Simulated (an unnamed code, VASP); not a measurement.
**ZnSiAs2: VASP beside the unnamed code**

Wanted: the spread between two codes on one cell, functional and k mesh. The cell is taken from a series of runs on this material, whose earlier steps may have relaxed, scaled, displaced or heated it; both programs get it as it stands.

Program: the unnamed code. Level of theory: plane waves, with VASP 6.6.1 beside it; BLYP with D3(BJ). Results are calculated unless marked as measured.

## Step 1: Starting point

Symmetry: I-42d, No. 122, tetragonal system. The conventional cell has a = 5.607 Å, b = 5.607 Å, c = 10.939 Å, α = 90.00°, β = 90.00°, γ = 90.00°. Nearest to Zn lie 4 As at 2.45 Å. Nearest to Si lie 4 As at 2.37 Å. As has 2 Si at 2.37 Å and 2 Zn at 2.45 Å nearest. Farther neighbours are not listed.

As a file:

```cif
data_structure
_symmetry_space_group_name_H-M 'P 1'
_symmetry_Int_Tables_number 1
_cell_length_a 6.7552
_cell_length_b 6.7552
_cell_length_c 6.7552
_cell_angle_alpha 130.960
_cell_angle_beta 130.960
_cell_angle_gamma 71.877
_cell_volume 171.95
loop_
_atom_site_label
_atom_site_type_symbol
_atom_site_fract_x
_atom_site_fract_y
_atom_site_fract_z
_atom_site_occupancy
Zn1 Zn 0.00000 0.00000 0.00000 1
Zn2 Zn 0.75000 0.25000 0.50000 1
Si3 Si 0.50000 0.50000 0.00000 1
Si4 Si 0.25000 0.75000 0.50000 1
As5 As 0.87500 0.86221 0.48721 1
As6 As 0.13779 0.62500 0.01279 1
As7 As 0.61221 0.12500 0.98721 1
As8 As 0.37500 0.38779 0.51279 1
```

## Step 2: unnamed code: relaxation of cell and atoms, BLYP with D3(BJ)

The unnamed code runs on its default PAW (the set named soft_2) files.

The relaxed volume is the usual yardstick between codes: in a stiff, nearly cubic crystal its relative difference is about their pressure difference at one cell divided by the bulk modulus.

The input, input.yaml:

```yaml
crystal:
  lattice:
    - [-2.8034814401, 2.8034814401, 5.4693400406]
    - [2.8034814401, -2.8034814401, 5.4693400406]
    - [2.8034814401, 2.8034814401, -5.4693400406]
  atoms:
    - { symbol: Zn, position: [0.0, 0.0, 0.0] }
    - { symbol: Zn, position: [0.75, 0.25, 0.5] }
    - { symbol: Si, position: [0.5, 0.5, 0.0] }
    - { symbol: Si, position: [0.25, 0.75, 0.5] }
    - { symbol: As, position: [0.875, 0.86220828, 0.48720828] }
    - { symbol: As, position: [0.13779172, 0.625, 0.01279172] }
    - { symbol: As, position: [0.61220828, 0.125, 0.98720828] }
    - { symbol: As, position: [0.375, 0.38779172, 0.51279172] }
kpoints:
  mp_grid: { grid: [6, 6, 6] }
hamiltonian:
  xc: blyp
  dispersion: d3bj
scf:
  occupations: { method: gaussian, width: 0.02 }
output:
  forces: true
  stress: true
  eigenvalues: true
  write_density: true
  write_potential: true
  elf: true
  volumetric_format: npy
relax:
  adjacent_minimum: "off"
  f_tol: 0.005
  max_steps: 60
  cell: { stress_tol: 0.03 }
```

On the command line:

```bash
$ dft run input.yaml --threads 4 --pin off --max-ram 16384MiB --backend cpu --events-out ev --progress --plain --runs-dir out
```

Numbers of over 12 decimals in the logs are rounded to 6 here.

What it wrote:

```text
Engine: dft, aarch64-unknown-linux-gnu
Pseudopotentials: kind: paw
Pseudopotential: Zn, paw, valence charge 12, recommended cutoff 420 eV (normal), Zn.paw
Pseudopotential: Si, paw, valence charge 4, recommended cutoff 420 eV (normal), Si.paw
Pseudopotential: As, paw, valence charge 15, recommended cutoff 420 eV (normal), As.paw
Functional definition: BLYP
  parameter beta = 0.0042
  parameter a = 0.04918
  parameter b = 0.132
  parameter c = 0.2533
  parameter d = 0.349
  exchange = b88_x(beta = beta)
  correlation = lyp_c(a = a, b = b, c = c, d = d)
Crystal: 8 atoms, lattice volume = 171.945 Å³
Basis set: ecut = 420 eV, 3387 PW (Γ), exchange–correlation on 96×96×96 points (8 copies of the dense FFT grid, shifted against one another)
Bands: 56, of which v1, the nominal top of the filled ones, is band 46 counted from 1 (45 counted from 0)
Symmetry: 8 space group operations
Space group: I-42d (ITA 122), of the structure as read, at distance tolerance 5.6e-5 Å
k-points: 30 of 216 (time reversal used)
Non-local potential: Zn, projectors of the file, l = 0: 2, l = 1: 2, l = 2: 3, l = 3: 1
Non-local potential: Si, projectors of the file, l = 0: 2, l = 1: 2, l = 2: 2
Non-local potential: As, projectors of the file, l = 0: 2, l = 1: 2, l = 2: 3, l = 3: 1
PAW form: soft (Blöchl's): semilocal exchange-correlation on the pseudo side does not see the compensation charge
PAW frozen core: Zn, regenerated for the run's functional, and the local potential with it (the file was generated under x = pbe(κ = 0.804, μ = 0.219515), c = pbe(β = 0.066725))
PAW frozen core: Si, regenerated for the run's functional, and the local potential with it (the file was generated under x = pbe(κ = 0.804, μ = 0.219515), c = pbe(β = 0.066725))
PAW frozen core: As, regenerated for the run's functional, and the local potential with it (the file was generated under x = pbe(κ = 0.804, μ = 0.219515), c = pbe(β = 0.066725))
PAW one-centre angular grid: Zn, 590 points (default); XC on 64 Gauss nodes
PAW one-centre angular grid: Si, 110 points (default); XC on 64 Gauss nodes
PAW one-centre angular grid: As, 590 points (default); XC on 64 Gauss nodes
Initial density: superposition of atomic densities (neutral atoms: chi_scale 0, normalization atom), corrected by the library's trained network
Initial wavefunctions: pseudopotential atomic-orbital guess
Functional: x = b88, c = lyp
SCF iter   1: F=—  HF=-27410.770588 eV  |F-HF|=—  |Δ(HF+E_count)|=         —  Δρ=5.61e-3  dr2=6.58e-2  ethr=1.77e-3  ⟨swp⟩=6.7  Hψ=6837  notcnv=0
preconditioner: auto → Resta (q_TF=auto, 2.458 Å⁻¹)  ε∞=5.4  [insulator: Δε(μ)=1.028 eV  Ē_g=9.720 eV  σ=0.020 eV  W_gap=1.00  n_scr=36 (ndim 8)  ℏωp=20.4 eV  f_vac=0.028  D(μ)=0.00/eV (n_scr^D=0)  ε∞_Penn≈5.4]
SCF iter   2: F=—  HF=-27410.752426 eV  |F-HF|=—  |Δ(HF+E_count)|=   1.82e-2  Δρ=3.19e-3  dr2=2.31e-2  ethr=7.15e-5  ⟨swp⟩=2.2  Hψ=2144  notcnv=0  defer=115
SCF iter   3: F=—  HF=-27410.744483 eV  |F-HF|=—  |Δ(HF+E_count)|=   7.94e-3  Δρ=7.48e-4  dr2=1.12e-3  ethr=2.51e-5  ⟨swp⟩=2.7  Hψ=3188  notcnv=0  defer=115
SCF iter   4: F=—  HF=-27410.742913 eV  |F-HF|=—  |Δ(HF+E_count)|=   1.57e-3  Δρ=4.57e-4  dr2=2.68e-4  ethr=1.22e-6  ⟨swp⟩=2.0  Hψ=3062  notcnv=0  defer=115
SCF iter   5: F=—  HF=-27410.742977 eV  |F-HF|=—  |Δ(HF+E_count)|=   6.37e-5  Δρ=1.62e-4  dr2=2.67e-5  ethr=2.91e-7  ⟨swp⟩=2.0  Hψ=2945  notcnv=0  defer=115
SCF iter   6: F=—  HF=-27410.742917 eV  |F-HF|=—  |Δ(HF+E_count)|=   5.98e-5  Δρ=9.04e-5  dr2=8.48e-6  ethr=2.91e-8  ⟨swp⟩=2.0  Hψ=2945  notcnv=0  defer=115
SCF iter   7: F=—  HF=-27410.742912 eV  |F-HF|=—  |Δ(HF+E_count)|=   4.70e-6  Δρ=3.66e-5  dr2=1.71e-6  ethr=9.22e-9  ⟨swp⟩=2.0  Hψ=2945  notcnv=0  defer=115
SCF iter   8: F=-27410.742912 eV  HF=-27410.742912 eV  |F-HF|=9.37e-8  |Δ(HF+E_count)|=   3.34e-7  Δρ=8.28e-6  dr2=9.16e-8  ethr=1.09e-10  ⟨swp⟩=11.5  Hψ=12795  notcnv=0
SCF 1 converged in 8 iterations: F = -27410.742912 eV  dr2 = 9.16e-8
  greatest PAW one-centre occupation: 0.999 electrons in one spin orbital (limit 2), on the As atom at site 7 (counted from 0), in its partial waves of l = 2
relax step   1: F+E_penalty+E_count = -27410.74291248 eV  Δ(F+E_penalty+E_count) = +0.000e0 eV  max|allowed force component| = 5.022e-2 eV/Å  Δτ_max = 0.0000 Å  P = -0.628 GPa  Ω = 171.945 Å³  (8 SCF iters, dr2 threshold 1.00e-7 eV, accepted)
[...]
relax step   2: F+E_penalty+E_count = -27410.74660210 eV  Δ(F+E_penalty+E_count) = -3.690e-3 eV  max|allowed force component| = 3.697e-3 eV/Å  Δτ_max = 0.0046 Å  P = -0.141 GPa  Ω = 170.733 Å³  energy of the carried Pulay correction = +2.722e-4 eV  (5 SCF iters, dr2 threshold 8.00e-7 eV, accepted)
[...]
relax step   3: F+E_penalty+E_count = -27410.74686868 eV  Δ(F+E_penalty+E_count) = -2.666e-4 eV  max|allowed force component| = 1.636e-3 eV/Å  Δτ_max = 0.0006 Å  P = +0.007 GPa  Ω = 170.385 Å³  energy of the carried Pulay correction = +3.508e-4 eV  (5 SCF iters, dr2 threshold 6.89e-8 eV, accepted)
[...]
relax step   4: F+E_penalty+E_count = -27410.74651325 eV  Δ(F+E_penalty+E_count) = +3.554e-4 eV  max|allowed force component| = 1.608e-3 eV/Å  Δτ_max = 0.0000 Å  P = +0.006 GPa  Ω = 170.385 Å³  stress off target by 8.22e-3 GPa  SCF on the basis re-selected at this cell (its energy is not comparable with the rows above)  (6 SCF iters)
basis re-selected at this cell: Δ(F+E_penalty+E_count) = +3.554e-4 eV, ΔP = -0.001 GPa vs the last step (what re-selecting the basis moved, of the pressure what is left beyond the Pulay correction that the steps carried, after the strain that the cell walked since its last selection, with what the two solves' SCF thresholds leave and, on support functions, any second-order correction that the steps lacked; it is no m [...]
SCF converged after 6 iterations
Free energy (F): -27410.746513 eV
Harris-Foulkes:  -27410.746513 eV  (|F-HF|=7.28e-12)
Internal energy: -27410.746513 eV  (E = F + TS)
E sigma→0 (E₀):  -27410.746513 eV
Fermi energy:    9.022203 eV
--- Per-component energies (eV) ---
  E_band       = -942.799783
  E_kinetic    = 764.975478
  E_local      = -11721.671614  (includes V_loc(G=0)·N_el)
  E_nonlocal   = -1419.668618
  E_hartree    = 5900.802448
  E_xc         = -695.703252
  E_vxc        = -505.653675  (∫ρ·V_xc dr)
  E_paw        = -12099.780856  (= ΣΔE_a)
  E_vpaw       = 137.614475  (= ΣTr[D̂ρ^β])
  E_aug_tail   = -0.000712  (compensation charges beyond the density's cutoff)
  E_ewald      = -8134.036183
  E_disp       = -6.343334  (pairwise vdW)
  E_core_change = 0.680130  (= ΣΔE_core)
  E_smearing   = -0.000000  (= −TS)
  E_closure    = 0.000000  (closes the sum)
  Σ components = -27410.746513   (vs F -27410.746513, Δ=0.00e0)
--- Forces (eV/Å), atoms counted from 1 ---
  atom   1  Zn     0.00000000     0.00000000     0.00000000
  atom   2  Zn     0.00000000    -0.00000000     0.00000000
  atom   3  Si    -0.00000000     0.00000000    -0.00000000
  atom   4  Si     0.00000000    -0.00000000    -0.00000000
  atom   5  As     0.00160764     0.00000000    -0.00000000
  atom   6  As    -0.00000000    -0.00160764     0.00000000
  atom   7  As    -0.00000000     0.00160764    -0.00000000
  atom   8  As    -0.00160764     0.00000000     0.00000000
  max |Σ_I F_I| component: 2.81e-17 eV/Å
--- Stress (GPa, compression-positive) ---
        0.008224       0.000000       0.000000
        0.000000       0.008224       0.000000
        0.000000       0.000000       0.002314
  P = ⅓ Tr σ = 0.0063 GPa (0.063 kbar)
--- Band table (eV; the first three rows and the last of 30) ---
  k-point 0: bands = [... 42 lower, 6.0819, 8.3411, 8.3411, 8.4780, 9.5665, 9.7920, 10.2859, 11.5042, ... 6 higher]
  k-point 1: bands = [... 42 lower, 6.2788, 6.7907, 7.8114, 8.2506, 10.1629, 10.5457, 11.3695, 11.6552, ... 6 higher]
  k-point 2: bands = [... 42 lower, 6.6702, 6.7257, 7.3828, 8.0147, 10.5241, 10.6607, 10.9576, 11.7330, ... 6 higher]
  k-point 29: bands = [... 42 lower, 6.5511, 6.5511, 7.2834, 7.2834, 9.9517, 9.9517, 10.0722, 10.0722, ... 6 higher]
--- Relaxed structure (3 steps of the walk, 3 accepted, 1 SCFs on fresh bases) ---
  F+E_penalty+E_count = -27410.74651325 eV   max|allowed force component| = 1.608e-3 eV/Å   (the final SCF, on the basis selected at the relaxed cell)
  cell:  # Å, volume = 170.3852 Å³
    - [-2.795579, 2.795579, 5.450401]
    - [2.795579, -2.795579, 5.450401]
    - [2.795579, 2.795579, -5.450401]
  atoms:
    - { symbol: Zn, position: [0, 0, 0] }
    - { symbol: Zn, position: [0.75, 0.250000, 0.5] }
    - { symbol: Si, position: [0.5, 0.5, 0] }
    - { symbol: Si, position: [0.250000, 0.75, 0.5] }
    - { symbol: As, position: [0.875000, 0.863128, 0.488128] }
    - { symbol: As, position: [0.136872, 0.625, 0.011872] }
    - { symbol: As, position: [0.613128, 0.125000, 0.988128] }
    - { symbol: As, position: [0.375, 0.386872, 0.511872] }
```

Run time: 31 s. Hardware: 4 threads of Arm Neoverse V2, shared host; peak memory 0.68 GiB.

In the SCF lines HF is the Harris–Foulkes energy and dr2 the Hartree energy of the density residual, in eV; the loop may stop once dr2 is under the threshold and the program's other checks hold. Hψ counts applications of the Hamiltonian.

(Part 1 of 2 ends here.)

[Lines on the potential files, build, host, timing and source positions are cut from VASP's logs without a mark.]

[Logs are printed without paths, hosts, clocks, repeated set-up lines and the standing remarks that a program may print on its own settings, such as how far it seeks lower states.]

[Hosts, paths, dates, database ids (printed as entryN), source tags and the programs' standing remarks are cut or masked in the printed files.]

[VASP runs that did not converge can be left out without a line of their own.]
